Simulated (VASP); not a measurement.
# ZrCu (P4/mmm) in VASP: a series of runs

ZrCu is run at these levels: PBEsol; tasks: single point.

Everything below comes from runs of VASP 6.6.1. Logs are shortened: lines on timing, memory, paths and dates and some standing lists are left out, and cuts for length are marked.

### 1 The cell of the first run

It takes space group P4/mmm (No. 123, tetragonal). Conventional cell: a = 3.253 Å, b = 3.253 Å, c = 3.285 Å, α = 90.00°, β = 90.00°, γ = 90.00°. Zr (site symmetry 4/mmm) has 8 Cu at 2.83 Å and 6 Zr at 3.25 to 3.29 Å within 3.7 Å. Cu (site symmetry 4/mmm) has 8 Zr at 2.83 Å and 6 Cu at 3.25 to 3.29 Å within 3.7 Å.

### 2 Single point, PBEsol

File INCAR:

```
SYSTEM = ZrCu
PREC     = Accurate       ! precision mode
ENCUT    = 520            ! plane-wave cutoff, eV
EDIFF    = 1E-6           ! SCF threshold, eV
ISMEAR   = -1             ! smearing method
SIGMA    = 0.1            ! smearing width, eV
LREAL    = .FALSE.        ! projectors in reciprocal space
LASPH    = .TRUE.         ! aspherical terms in the spheres
NELM     = 80             ! most SCF steps
ALGO     = Normal         ! electronic algorithm
ISIF     = 2              ! what is computed and relaxed
LWAVE    = .FALSE.        ! write WAVECAR
LCHARG   = .FALSE.        ! write CHGCAR
GGA      = PS             ! functional
NBANDS   = 18             ! bands
```

File KPOINTS:

```
Automatic mesh
0
G
  11 11 11
  0 0 0
```

File POSCAR:

```
ZrCu
1.0
    3.2526600000      0.0000000000      0.0000000000
    0.0000000000      3.2526600000      0.0000000000
    0.0000000000      0.0000000000      3.2851866000
Zr Cu
1 1
Direct
    0.5000000000      0.5000000000      0.5000000000
    0.0000000000      0.0000000000      0.0000000000
```

Potentials or basis: VASP PAW PBE potentials, release 64 (Zr_sv, Cu).

The run is started by

```
cat potpaw_PBE.64/Zr_sv/POTCAR potpaw_PBE.64/Cu/POTCAR > POTCAR
mpirun -np 1 vasp_std > vasp.out
```

OUTCAR:

```text
SYSTEM = ZrCu
   PREC = Accurate
   ENCUT = 520
   EDIFF = 1E-6
   ISMEAR = -1
   LREAL = .FALSE.
   LASPH = .TRUE.
   NELM = 80
   ISIF = 2
   GGA = PS

 ion  position               nearest neighbor table
   1  0.500  0.500  0.500-   2 2.83   2 2.83   2 2.83   2 2.83   2 2.83   2 2.83   2 2.83   2 2.83

   2  0.000  0.000  0.000-   1 2.83   1 2.83   1 2.83   1 2.83   1 2.83   1 2.83   1 2.83   1 2.83

  LATTYP: Found a simple tetragonal cell.
 ALAT       =     3.2526600000
 C/A-ratio  =     1.0100000000

  Lattice vectors:

 A1 = (   3.2526600000,   0.0000000000,   0.0000000000)
 A2 = (   0.0000000000,   3.2526600000,   0.0000000000)
 A3 = (   0.0000000000,   0.0000000000,   3.2851866000)

Analysis of symmetry for initial positions (statically):
=====================================================================
 Subroutine PRICEL returns:
 Original cell was already a primitive cell.

 Routine SETGRP: Setting up the symmetry group for a
 simple tetragonal supercell.

 Subroutine GETGRP returns: Found 16 space group operations
 (whereof 16 operations were pure point group operations)
 out of a pool of 16 trial point group operations.

The static configuration has the point symmetry D_4h.

Analysis of symmetry for dynamics (positions and initial velocities):
=====================================================================
 Subroutine PRICEL returns:
 Original cell was already a primitive cell.

 Routine SETGRP: Setting up the symmetry group for a
 simple tetragonal supercell.

 Subroutine GETGRP returns: Found 16 space group operations
 (whereof 16 operations were pure point group operations)
 out of a pool of 16 trial point group operations.

The dynamic configuration has the point symmetry D_4h.

 Subroutine INISYM returns: Found 16 space group operations
 (whereof 16 operations are pure point group operations),
 and found     1 'primitive' translations

----------------------------------------------------------------------------------------

                                     Primitive cell

  volume of cell :      34.7566

  direct lattice vectors                    reciprocal lattice vectors
     3.252660000  0.000000000  0.000000000     0.307440679  0.000000000  0.000000000
     0.000000000  3.252660000  0.000000000     0.000000000  0.307440679  0.000000000
     0.000000000  0.000000000  3.285186600     0.000000000  0.000000000  0.304396712

  length of vectors
     3.252660000  3.252660000  3.285186600     0.307440679  0.307440679  0.304396712

  position of ions in fractional coordinates (direct lattice)
     0.500000000  0.500000000  0.500000000
     0.000000000  0.000000000  0.000000000

  ion indices of the primitive-cell ions
   primitive index   ion index
                 1           1
                 2           2

----------------------------------------------------------------------------------------

 KPOINTS: Automatic mesh

Automatic generation of k-mesh.
 Grid dimensions read from file:
 generate k-points for:   11   11   11

 Generating k-lattice:

  Cartesian coordinates                     Fractional coordinates (reciprocal lattice)
     0.027949153  0.000000000  0.000000000     0.090909091  0.000000000  0.000000000
     0.000000000  0.027949153  0.000000000     0.000000000  0.090909091  0.000000000
     0.000000000  0.000000000  0.027672428     0.000000000  0.000000000  0.090909091

  Length of vectors
     0.027949153  0.027949153  0.027672428

  Shift w.r.t. Gamma in fractional coordinates (k-lattice)
     0.000000000  0.000000000  0.000000000

 Subroutine IBZKPT returns following result:
 ===========================================

 Found    126 irreducible k-points:

 Following reciprocal coordinates:
            Coordinates               Weight
  0.000000  0.000000  0.000000      1.000000
  0.090909  0.000000  0.000000      4.000000
  0.181818  0.000000  0.000000      4.000000
  0.272727  0.000000  0.000000      4.000000
  0.363636  0.000000  0.000000      4.000000
  0.454545  0.000000  0.000000      4.000000
[... 16 lines left out ...]
  0.090909  0.000000  0.090909      8.000000
  0.181818  0.000000  0.090909      8.000000
 [... further k-points ...]
   k-points           NKPTS =    126   k-points in BZ     NKDIM =    126   number of bands    NBANDS=     18
   number of dos      NEDOS =    301   number of ions     NIONS =      2
   total plane-waves  NPLWV =  13824
   dimension x,y,z NGX =    24 NGY =   24 NGZ =   24
   dimension x,y,z NGXF=    48 NGYF=   48 NGZF=   48
   ions per type =               1   1
   NGX,Y,Z   is equivalent  to a cutoff of  12.27, 12.27, 12.15 a.u.
   NGXF,Y,Z  is equivalent  to a cutoff of  24.53, 24.53, 24.29 a.u.
 SYSTEM =  ZrCu
   PREC   = accura    normal or accurate (medium, high low for compatibility)
   ISTART =      0    job   : 0-new  1-cont  2-samecut
   ICHARG =      2    charge: 1-file 2-atom 10-const
   ISPIN  =      1    spin polarized calculation?
   LNONCOLLINEAR =      F non collinear calculations
   LSORBIT =      F    spin-orbit coupling
   LASPH  =      T    aspherical Exc in radial PAW
   ENCUT  =  520.0 eV  38.22 Ry    6.18 a.u.   6.05  6.05  6.11*2*pi/ulx,y,z
   NELM   =     80;   NELMIN=  2; NELMDL= -5     # of ELM steps
   EDIFF  = 0.1E-05   stopping-criterion for ELM
   LREAL  =      F    real-space projection
   EDIFFG = 0.1E-04   stopping-criterion for IOM
   NSW    =      0    number of steps for IOM
   IBRION =     -1    ionic relax: 0-MD 1-quasi-New 2-CG
   NFREE  =      0    steps in history (QN), initial steepest desc. (CG)
   ISIF   =      2    stress and relaxation
   ISYM   =      2    0-nonsym 1-usesym 2-fastsym
   POTIM  = 0.5000    time-step for ionic-motion
   TEBEG  =    0.0;   TEEND  =   0.0 temperature during run
   PSTRESS=    0.0 pullay stress
   NELECT =      23.0000    total number of electrons
   NUPDOWN=      -1.0000    fix difference up-down
   EMIN   =  10.00;   EMAX   =-10.00  energy-range for DOS
   EFERMI =   0.00;   METHOD = LEGACY
   ISMEAR =    -1;   SIGMA  =   0.10  broadening in eV -4-tet -1-fermi 0-gaus
   EFERMI_NEDOS =   21; number of points for ismear=-14 and -15
   IALGO  =     38    algorithm
   IMIX   =      4    mixing-type and parameters
     AMIX     =   0.40;   BMIX     =  1.00
     AMIX_MAG =   1.60;   BMIX_MAG =  1.00
  volume/ion in A,a.u.               =      17.38       117.27
  Fermi-wavevector in a.u.,A,eV,Ry     =   1.426609  2.695900 27.690760  2.035213
  Thomas-Fermi vector in A             =   2.546868
   LORBIT       =      0    0 simple, 1 ext, 2 COOP (PROOUT), +10 PAW based schemes
   GGA     = PS    functional components
   LHFCALC =     F    Hartree Fock is set to
   AEXX    =    0.0000 exact exchange contribution
   IVDW    =     0    specifies the selected vdW correction
   LEPSILON=     F    determine dielectric tensor
   LRPA    =     F    only Hartree local field effects (RPA)
 non-spin polarized calculation
  energy-cutoff  :      520.00
  volume of cell :       34.76
 maximum number of plane-waves:       948
   NGX = 13   NGY = 13   NGZ = 13

 number of electron      22.9999970 magnetization

 Free energy of the ion-electron system (eV)
  ---------------------------------------------------
  ext. energy  EPLUGINS =         0.00000000
  ---------------------------------------------------
  free energy    TOTEN  =       -13.63789419 eV

  energy without entropy =      -13.55383138  energy(sigma->0) =      -13.59586279

 E-fermi :   8.4926     XC(G=0): -11.8467

 val. band max:        8.4858357515   @ k =   0.4545   0.1818   0.0000
 cond. band min:       8.5046264510   @ k =   0.1818   0.0000   0.2727
 fundamental gap:      0.0187906994
 Fermi energy:         8.4925731233

 k-point     1 :       0.0000    0.0000    0.0000
  band No.  band energies     occupation
      1     -40.2510      2.00000
      2     -18.1100      2.00000
      3     -18.0848      2.00000
      4     -18.0848      2.00000
      5       1.2984      2.00000
      6       4.3917      2.00000
[... 10 lines left out ...]
     17      15.4177      0.00000
     18      15.4177      0.00000

 k-point     2 :       0.0909    0.0000    0.0000
  band No.  band energies     occupation
      1     -40.2477      2.00000
      2     -18.1248      2.00000
      3     -18.1067      2.00000
      4     -18.0816      2.00000
      5       1.4518      2.00000
      6       4.4391      2.00000
[... 10 lines left out ...]
     17      15.7515      0.00000
     18      15.9771      0.00000

 k-point     3 :       0.1818    0.0000    0.0000
  band No.  band energies     occupation
      1     -40.2389      2.00000
      2     -18.2308      2.00000
      3     -18.0979      2.00000
      4     -18.0729      2.00000
      5       1.8945      2.00000
      6       4.5664      2.00000
[... 10 lines left out ...]
     17      16.9519      0.00000
     18      17.1512      0.00000

 k-point     4 :       0.2727    0.0000    0.0000
  band No.  band energies     occupation
      1     -40.2274      2.00000
      2     -18.3666      2.00000
      3     -18.0863      2.00000
      4     -18.0614      2.00000
      5       2.5793      2.00000
      6       4.7469      2.00000
[... 10 lines left out ...]
     17      18.3358      0.00000
     18      18.5228      0.00000

 k-point     5 :       0.3636    0.0000    0.0000
  band No.  band energies     occupation
      1     -40.2168      2.00000
      2     -18.4886      2.00000
      3     -18.0757      2.00000
      4     -18.0509      2.00000
      5       3.4315      2.00000
      6       4.9318      2.00000
[... 10 lines left out ...]
     17      19.0843      0.00000
     18      19.8011      0.00000

 k-point     6 :       0.4545    0.0000    0.0000
  band No.  band energies     occupation
      1     -40.2105      2.00000
      2     -18.5600      2.00000
      3     -18.0693      2.00000
      4     -18.0446      2.00000
      5       4.2879      2.00000
      6       4.9158      2.00000
[... 307 lines left out ...]
 k-point    21 :       0.4545    0.4545    0.0000
  band No.  band energies     occupation
      1     -40.1719      2.00000
      2     -18.4880      2.00000
      3     -18.4866      2.00000
      4     -18.0250      2.00000
      5       3.7825      2.00000
      6       4.4372      2.00000
[... 10 lines left out ...]
     17      17.1705      0.00000
     18      17.4556      0.00000

 k-point    22 :       0.0000    0.0000    0.0909
  band No.  band energies     occupation
      1     -40.2481      2.00000
      2     -18.1467      2.00000
      3     -18.0819      2.00000
      4     -18.0819      2.00000
      5       1.4490      2.00000
      6       4.4498      2.00000
[... 10 lines left out ...]
     17      15.9665      0.00000
     18      15.9665      0.00000

 k-point    23 :       0.0909    0.0000    0.0909
  band No.  band energies     occupation
      1     -40.2448      2.00000
      2     -18.1436      2.00000
      3     -18.1214      2.00000
      4     -18.0786      2.00000
      5       1.5992      2.00000
      6       4.4915      2.00000
[... 10 lines left out ...]
     17      15.5474      0.00000
     18      16.4333      0.00000

 k-point    24 :       0.1818    0.0000    0.0909
  band No.  band energies     occupation
      1     -40.2361      2.00000
      2     -18.2273      2.00000
      3     -18.1336      2.00000
      4     -18.0699      2.00000
      5       2.0314      2.00000
      6       4.6060      2.00000
[... 10 lines left out ...]
     17      16.4074      0.00000
     18      17.4902      0.00000

 [... further k-points ...]
[... 5 lines left out ...]
  --------------------------------------------------------------------------------------
  -------------------------------------------------------------------------------------
  Total       -0.8197492     -0.8197492     -0.8774175      0.0000000     -0.0000000      0.0000000
  in kB      -37.7880255    -37.7880255    -40.4463661      0.0000000     -0.0000000      0.0000000
  external PRESSURE =     -38.6741390 kB  Pullay stress =       0.0000000 kB

 VOLUME and BASIS-vectors are now :
 -----------------------------------------------------------------------------
  energy-cutoff  :      520.00
  volume of cell :       34.76
      direct lattice vectors                 reciprocal lattice vectors
     3.252660000  0.000000000  0.000000000     0.307440679  0.000000000  0.000000000
     0.000000000  3.252660000  0.000000000     0.000000000  0.307440679  0.000000000
     0.000000000  0.000000000  3.285186600     0.000000000  0.000000000  0.304396712

 POSITION                                       TOTAL-FORCE (eV/Angst)
 -----------------------------------------------------------------------------------
      1.62633      1.62633      1.64259         0.000000      0.000000      0.000000
      0.00000      0.00000      0.00000         0.000000      0.000000      0.000000
 -----------------------------------------------------------------------------------
    total drift:                                0.000000      0.000000     -0.000000

  FREE ENERGIE OF THE ION-ELECTRON SYSTEM (eV)
  ---------------------------------------------------
  free  energy   TOTEN  =       -13.6378941944 eV

  energy  without entropy=      -13.5538313824  energy(sigma->0) =      -13.59586279
```

It took 44 s on 1 thread of Intel Xeon 6975P-C, shared host; peak memory 0.2 GiB.

What came out:

```
Free energy : -13.6379 eV
Pressure    : -3.9 GPa
```

Stress tensor (GPa, compression positive):
```
-3.78  0.00  0.00
 0.00 -3.78  0.00
 0.00  0.00 -4.04
```

Caveat: the PAW data sets were made with another functional, which shifts forces and pressure a little.

(Part 1 of 2 ends here.)
